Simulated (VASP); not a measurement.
# SrC2 (Cm) in VASP: a series of runs

One crystal, SrC2, is run at these levels: LDA; tasks: single point.

Everything below comes from runs of VASP 6.6.1. Logs are shortened: lines on timing, memory, paths and dates and some standing lists are left out, and cuts for length are marked.

## (1) The cell of the first run

Symmetry: Cm, No. 8, monoclinic system. The conventional cell has a = 5.453 Å, b = 5.035 Å, c = 3.711 Å, α = 90.00°, β = 96.22°, γ = 90.00°. Sr (site symmetry m) is surrounded by 8 C at 2.76 to 3.04 Å. C (site symmetry m) has 1 C at 1.34 Å as nearest neighbours. C (site symmetry m) is surrounded by 1 C at 1.34 Å.

The cell comes from a database or a generator and needn't be the stable form of this composition.

## (2) Single point, LDA (atom 2 (C) moved by (-0.450, +0.000) A along y and z)

The input, INCAR:

```
SYSTEM = SrC2
PREC = Accurate
ENCUT = 520
EDIFF = 1E-6
ISMEAR = 0
SIGMA = 0.05
LREAL = .FALSE.
LASPH = .TRUE.
NELM = 100
ALGO = Fast
ISIF = 2
LWAVE = .FALSE.
LCHARG = .FALSE.
GGA = CA
NBANDS = 16
```

The input, KPOINTS:

```
Automatic mesh
0
G
  9 9 9
  0 0 0
```

The input, POSCAR:

```
SrC2
1.0
    2.5173255999      1.4533786128      2.3066623887
   -2.5173255999      1.4533786128      2.3066623887
    0.0000000000     -2.9067572255      2.3066623887
Sr C
1 2
Direct
    0.0000000000      0.0000000000      0.0000000000
    0.5399541032      0.5399541032      0.6947657937
    0.4084420000      0.4084420000      0.4084420000
```

Potentials or basis: VASP PAW LDA potentials, release 64 (Sr_sv, C).

Launch:

```sh
$ cat potpaw_LDA.64/Sr_sv/POTCAR potpaw_LDA.64/C/POTCAR > POTCAR
$ mpirun -np 1 vasp_std > vasp.out
```

OUTCAR:

```text
SYSTEM = SrC2
   PREC = Accurate
   ENCUT = 520
   EDIFF = 1E-6
   ISMEAR = 0
   LREAL = .FALSE.
   LASPH = .TRUE.
   NELM = 100
   ISIF = 2
   GGA = CA

 ion  position               nearest neighbor table
   1  0.000  0.000  0.000-   2 2.76   2 2.76   3 2.83   2 2.86   3 2.95   3 2.95   3 2.95   2 3.04
                             2 3.40   3 3.41   3 3.41   3 3.41
   2  0.540  0.540  0.695-   3 1.34   1 2.76   1 2.76   1 2.86   1 3.04   1 3.40
   3  0.408  0.408  0.408-   2 1.34   1 2.83   1 2.95   1 2.95   1 2.95   1 3.41   1 3.41   1 3.41

  LATTYP: Found a trigonal (rhomboedric) cell.
 ALAT       =     3.7107854887
 COS(alpha) =     0.0795990013

  Lattice vectors:

 A1 = (   2.5173255999,   1.4533786128,   2.3066623887)
 A2 = (  -2.5173255999,   1.4533786128,   2.3066623887)
 A3 = (   0.0000000000,  -2.9067572255,   2.3066623887)

Analysis of symmetry for initial positions (statically):
=====================================================================
 Subroutine PRICEL returns:
 Original cell was already a primitive cell.

 Routine SETGRP: Setting up the symmetry group for a
 trigonal (rhombohedral) supercell.

 Subroutine GETGRP returns: Found  2 space group operations
 (whereof  2 operations were pure point group operations)
 out of a pool of 12 trial point group operations.

The static configuration has the point symmetry C_1h.

Analysis of symmetry for dynamics (positions and initial velocities):
=====================================================================
 Subroutine PRICEL returns:
 Original cell was already a primitive cell.

 Routine SETGRP: Setting up the symmetry group for a
 trigonal (rhombohedral) supercell.

 Subroutine GETGRP returns: Found  2 space group operations
 (whereof  2 operations were pure point group operations)
 out of a pool of 12 trial point group operations.

The dynamic configuration has the point symmetry C_1h.

 Subroutine INISYM returns: Found  2 space group operations
 (whereof  2 operations are pure point group operations),
 and found     1 'primitive' translations

----------------------------------------------------------------------------------------

                                     Primitive cell

  volume of cell :      50.6353

  direct lattice vectors                    reciprocal lattice vectors
     2.517325600  1.453378613  2.306662389     0.198623492  0.114675326  0.144508939
    -2.517325600  1.453378613  2.306662389    -0.198623492  0.114675326  0.144508939
     0.000000000 -2.906757225  2.306662389     0.000000000 -0.229350653  0.144508939

  length of vectors
     3.710785489  3.710785489  3.710785489     0.271080348  0.271080348  0.271080348

  position of ions in fractional coordinates (direct lattice)
     0.000000000  0.000000000  0.000000000
     0.539954103  0.539954103  0.694765794
     0.408442000  0.408442000  0.408442000

  ion indices of the primitive-cell ions
   primitive index   ion index
                 1           1
                 2           2
                 3           3

----------------------------------------------------------------------------------------

 KPOINTS: Automatic mesh

Automatic generation of k-mesh.
 Grid dimensions read from file:
 generate k-points for:    9    9    9

 Generating k-lattice:

  Cartesian coordinates                     Fractional coordinates (reciprocal lattice)
     0.022069277  0.012741703  0.016056549     0.111111111  0.000000000  0.000000000
    -0.022069277  0.012741703  0.016056549     0.000000000  0.111111111  0.000000000
     0.000000000 -0.025483406  0.016056549    -0.000000000 -0.000000000  0.111111111

  Length of vectors
     0.030120039  0.030120039  0.030120039

  Shift w.r.t. Gamma in fractional coordinates (k-lattice)
     0.000000000  0.000000000  0.000000000

 Subroutine IBZKPT returns following result:
 ===========================================

 Found    205 irreducible k-points:

 Following reciprocal coordinates:
            Coordinates               Weight
  0.000000  0.000000  0.000000      1.000000
  0.111111  0.000000 -0.000000      4.000000
 -0.000000 -0.000000  0.111111      2.000000
  0.222222 -0.000000 -0.000000      4.000000
 -0.000000 -0.000000  0.222222      2.000000
  0.333333 -0.000000  0.000000      4.000000
[... 16 lines left out ...]
  0.111111  0.000000 -0.444444      4.000000
 -0.333333  0.111111  0.000000      4.000000
 [... further k-points ...]
   k-points           NKPTS =    205   k-points in BZ     NKDIM =    205   number of bands    NBANDS=     16
   number of dos      NEDOS =    301   number of ions     NIONS =      3
   total plane-waves  NPLWV =  21952
   dimension x,y,z NGX =    28 NGY =   28 NGZ =   28
   dimension x,y,z NGXF=    56 NGYF=   56 NGZF=   56
   ions per type =               1   2
   NGX,Y,Z   is equivalent  to a cutoff of  12.54, 12.54, 12.54 a.u.
   NGXF,Y,Z  is equivalent  to a cutoff of  25.09, 25.09, 25.09 a.u.
 SYSTEM =  SrC2
   PREC   = accura    normal or accurate (medium, high low for compatibility)
   ISTART =      0    job   : 0-new  1-cont  2-samecut
   ICHARG =      2    charge: 1-file 2-atom 10-const
   ISPIN  =      1    spin polarized calculation?
   LNONCOLLINEAR =      F non collinear calculations
   LSORBIT =      F    spin-orbit coupling
   LASPH  =      T    aspherical Exc in radial PAW
   ENCUT  =  520.0 eV  38.22 Ry    6.18 a.u.   6.90  6.90  6.90*2*pi/ulx,y,z
   NELM   =    100;   NELMIN=  2; NELMDL= -5     # of ELM steps
   EDIFF  = 0.1E-05   stopping-criterion for ELM
   LREAL  =      F    real-space projection
   EDIFFG = 0.1E-04   stopping-criterion for IOM
   NSW    =      0    number of steps for IOM
   IBRION =     -1    ionic relax: 0-MD 1-quasi-New 2-CG
   NFREE  =      0    steps in history (QN), initial steepest desc. (CG)
   ISIF   =      2    stress and relaxation
   ISYM   =      2    0-nonsym 1-usesym 2-fastsym
   POTIM  = 0.5000    time-step for ionic-motion
   TEBEG  =    0.0;   TEEND  =   0.0 temperature during run
   PSTRESS=    0.0 pullay stress
   NELECT =      18.0000    total number of electrons
   NUPDOWN=      -1.0000    fix difference up-down
   EMIN   =  10.00;   EMAX   =-10.00  energy-range for DOS
   EFERMI =   0.00;   METHOD = LEGACY
   ISMEAR =     0;   SIGMA  =   0.05  broadening in eV -4-tet -1-fermi 0-gaus
   EFERMI_NEDOS =   21; number of points for ismear=-14 and -15
   IALGO  =     68    algorithm
   IMIX   =      4    mixing-type and parameters
     AMIX     =   0.40;   BMIX     =  1.00
     AMIX_MAG =   1.60;   BMIX_MAG =  1.00
  volume/ion in A,a.u.               =      16.88       113.90
  Fermi-wavevector in a.u.,A,eV,Ry     =   1.159706  2.191526 18.298716  1.344918
  Thomas-Fermi vector in A             =   2.296296
   LORBIT       =      0    0 simple, 1 ext, 2 COOP (PROOUT), +10 PAW based schemes
   GGA     = CA    functional components
   LHFCALC =     F    Hartree Fock is set to
   AEXX    =    0.0000 exact exchange contribution
   IVDW    =     0    specifies the selected vdW correction
   LEPSILON=     F    determine dielectric tensor
   LRPA    =     F    only Hartree local field effects (RPA)
 non-spin polarized calculation
 RMM-DIIS sequential band-by-band and
 Gauss-broadening in eV      SIGMA  =   0.05
  energy-cutoff  :      520.00
  volume of cell :       50.64
 maximum number of plane-waves:      1388
   NGX = 13   NGY = 13   NGZ = 13

 number of electron      18.0000000 magnetization

 Free energy of the ion-electron system (eV)
  ---------------------------------------------------
  ext. energy  EPLUGINS =         0.00000000
  ---------------------------------------------------
  free energy    TOTEN  =       -20.96435818 eV

  energy without entropy =      -20.96435818  energy(sigma->0) =      -20.96435818

 E-fermi :   2.4533     XC(G=0): -10.0096

 val. band max:        2.1087089898   @ k =  -0.3333  -0.3333   0.2222
 cond. band min:       3.3271907060   @ k =   0.0000   0.0000   0.0000
 fundamental gap:      1.2184817163
 Fermi energy:         2.4533403888

 k-point     1 :       0.0000    0.0000    0.0000
  band No.  band energies     occupation
      1     -31.9107      2.00000
      2     -13.9296      2.00000
      3     -13.8915      2.00000
      4     -13.7986      2.00000
      5     -10.4980      2.00000
      6      -0.9130      2.00000
[... 8 lines left out ...]
     15      10.2549      0.00000
     16      10.4707      0.00000

 k-point     2 :       0.1111    0.0000   -0.0000
  band No.  band energies     occupation
      1     -31.9068      2.00000
      2     -13.9584      2.00000
      3     -13.9149      2.00000
      4     -13.8152      2.00000
      5     -10.4208      2.00000
      6      -1.0814      2.00000
[... 8 lines left out ...]
     15      10.1135      0.00000
     16      10.2836      0.00000

 k-point     3 :      -0.0000   -0.0000    0.1111
  band No.  band energies     occupation
      1     -31.9068      2.00000
      2     -13.9987      2.00000
      3     -13.8857      2.00000
      4     -13.7966      2.00000
      5     -10.4218      2.00000
      6      -1.6749      2.00000
[... 8 lines left out ...]
     15      10.1514      0.00000
     16      10.4869      0.00000

 k-point     4 :       0.2222   -0.0000   -0.0000
  band No.  band energies     occupation
      1     -31.8968      2.00000
      2     -14.1350      2.00000
      3     -13.9036      2.00000
      4     -13.8113      2.00000
      5     -10.2334      2.00000
      6      -1.5266      2.00000
[... 8 lines left out ...]
     15       9.7711      0.00000
     16       9.9929      0.00000

 k-point     5 :      -0.0000   -0.0000    0.2222
  band No.  band energies     occupation
      1     -31.8971      2.00000
      2     -14.1693      2.00000
      3     -13.8712      2.00000
      4     -13.7857      2.00000
      5     -10.2309      2.00000
      6      -2.5651      2.00000
[... 8 lines left out ...]
     15       9.9809      0.00000
     16      10.5033      0.00000

 k-point     6 :       0.3333   -0.0000    0.0000
  band No.  band energies     occupation
      1     -31.8855      2.00000
      2     -14.3321      2.00000
      3     -13.8867      2.00000
      4     -13.7961      2.00000
      5     -10.0290      2.00000
      6      -2.0175      2.00000
[... 8 lines left out ...]
     15       9.5666      0.00000
     16      10.1066      0.00000
[... 267 lines left out ...]
 k-point    21 :      -0.4444    0.1111    0.0000
  band No.  band energies     occupation
      1     -31.8744      2.00000
      2     -14.4348      2.00000
      3     -13.8826      2.00000
      4     -13.8316      2.00000
      5      -9.9025      2.00000
      6      -2.2041      2.00000
[... 8 lines left out ...]
     15       9.6533      0.00000
     16      10.1244      0.00000

 k-point    22 :       0.4444   -0.0000   -0.1111
  band No.  band energies     occupation
      1     -31.8744      2.00000
      2     -14.4359      2.00000
      3     -13.9278      2.00000
      4     -13.7838      2.00000
      5      -9.8957      2.00000
      6      -2.2085      2.00000
[... 8 lines left out ...]
     15       9.4333      0.00000
     16      10.1574      0.00000

 k-point    23 :       0.1111    0.0000   -0.4444
  band No.  band energies     occupation
      1     -31.8750      2.00000
      2     -14.4470      2.00000
      3     -13.8840      2.00000
      4     -13.7776      2.00000
      5      -9.8657      2.00000
      6      -3.5734      2.00000
[... 8 lines left out ...]
     15       9.3112      0.00000
     16      10.1029      0.00000

 k-point    24 :      -0.3333    0.1111    0.0000
  band No.  band energies     occupation
      1     -31.8816      2.00000
      2     -14.3263      2.00000
      3     -13.8960      2.00000
      4     -13.8447      2.00000
      5      -9.9940      2.00000
      6      -1.8911      2.00000
[... 8 lines left out ...]
     15       9.7545      0.00000
     16      10.3326      0.00000

 [... further k-points ...]

------------------------ aborting loop because EDIFF is reached ----------------------------------------

  FORCE on cell =-STRESS in cart. coord.  units (eV):
  Direction    XX          YY          ZZ          XY          YZ          ZX
  --------------------------------------------------------------------------------------
  -------------------------------------------------------------------------------------
  Total       -1.6416707     -0.6439192     -6.6940858      0.0000000      1.1186937      0.0000000
  in kB      -51.9449326    -20.3745726   -211.8109540      0.0000000     35.3971542      0.0000000
  external PRESSURE =     -94.7101531 kB  Pullay stress =       0.0000000 kB

 VOLUME and BASIS-vectors are now :
 -----------------------------------------------------------------------------
  energy-cutoff  :      520.00
  volume of cell :       50.64
      direct lattice vectors                 reciprocal lattice vectors
     2.517325600  1.453378613  2.306662389     0.198623492  0.114675326  0.144508939
    -2.517325600  1.453378613  2.306662389    -0.198623492  0.114675326  0.144508939
     0.000000000 -2.906757225  2.306662389     0.000000000 -0.229350653  0.144508939

 POSITION                                       TOTAL-FORCE (eV/Angst)
 -----------------------------------------------------------------------------------
      0.00000      0.00000      0.00000         0.000000     -0.166392      0.053978
      0.00000     -0.45000      4.09357         0.000000      2.792315     -4.245281
      0.00000      0.00000      2.82641         0.000000     -2.625923      4.191303
 -----------------------------------------------------------------------------------
    total drift:                                0.000000      0.001758      0.000471

  FREE ENERGIE OF THE ION-ELECTRON SYSTEM (eV)
  ---------------------------------------------------
  free  energy   TOTEN  =       -20.9643581783 eV

  energy  without entropy=      -20.9643581783  energy(sigma->0) =      -20.96435818
```

It took 2.5 min on 1 thread of Intel Xeon Platinum 8259CL at 2.50GHz (Skylake/Cascade Lake), shared host; peak memory 0.26 GiB.

What came out:

| Item | Value |
| --- | --- |
| Free energy | -20.9644 eV |
| Pressure | -9.5 GPa |
| Largest force | 5.081 eV/Å |
| Band gap on the k mesh | 1.22 eV, indirect (least direct gap 1.94 eV) |

Forces in eV/Å, atoms in the order of the input:
```
Sr   0.000 -0.166  0.054
C    0.000  2.792 -4.245
C    0.000 -2.626  4.191
```

Caveat: an odd mesh through Γ misses points on the zone boundary, where band edges often lie; forces of over 1 eV/Å show positions far from the minimum, so gaps and moduli don't describe the material at rest.

## (3) Single point, LDA (atom 2 (C) moved by (+0.450, -0.450) A along y and z)

The input, INCAR:

```
PREC     = Accurate       # precision mode
ENCUT    = 520            # plane-wave cutoff, eV
EDIFF    = 1E-6           # SCF threshold, eV
ISMEAR   = 0              # smearing method
SIGMA    = 0.05           # smearing width, eV
LREAL    = F              # projectors in reciprocal space
LASPH    = T              # aspherical terms in the spheres
NELM     = 100            # most SCF steps
ALGO     = Fast           # electronic algorithm
ISIF     = 2              # what is computed and relaxed
LWAVE    = F              # write WAVECAR
LCHARG   = F              # write CHGCAR
GGA      = CA             # functional
NBANDS   = 16             # bands
```

The input, KPOINTS:

```
Automatic mesh
0
Gamma
  9 9 9
```

Edit POSCAR of step 2 so:

```diff
@@ -9,3 +9,3 @@
     0.0000000000      0.0000000000      0.0000000000
-    0.5399541032      0.5399541032      0.6947657937
+    0.5781328745      0.5781328745      0.4233211840
     0.4084420000      0.4084420000      0.4084420000
```

Potentials or basis: VASP PAW LDA potentials, release 64 (Sr_sv, C).

Launch:

```sh
$ cat potpaw_LDA.64/Sr_sv/POTCAR potpaw_LDA.64/C/POTCAR > POTCAR
$ mpirun -np 1 vasp_std > vasp.out
```

Wall time 2.6 min (1 thread of Intel Xeon Platinum 8259CL at 2.50GHz (Skylake/Cascade Lake), shared host); peak memory 0.26 GiB.

It converged, with:

```
Free energy            : -12.9117 eV
Pressure               : 64.4 GPa
Largest force          : 71.029 eV/Å
Band gap on the k mesh : 1.47 eV, indirect (least direct gap 2.60 eV)
```

Forces on the atoms (eV/Å):
```
Sr    0.000   0.205   0.183
C     0.000  33.844  62.152
C     0.000 -34.049 -62.335
```

Stress tensor (GPa, compression positive):
```
 -2.38   0.00   0.00
  0.00  41.38  94.03
  0.00  94.03 154.34
```

Levels at points of the mesh, in eV from the valence-band top:
```tsv
k point	band 5	band 6	band 7	band 8	band 9	band 10	band 11	band 12	band 13	band 14
(0.00, 0.00, 0.00)	-13.90	-3.37	-3.29	-3.02	-1.13	1.47	2.45	5.36	6.64	6.92
```

Caveat: the pressure on the cell as given is tens of GPa; the standard files for N, O and F lose accuracy on very short bonds; an odd mesh through Γ misses points on the zone boundary, where band edges often lie; forces of over 1 eV/Å show positions far from the minimum, so gaps and moduli don't describe the material at rest.

[end of part 1 of 2]
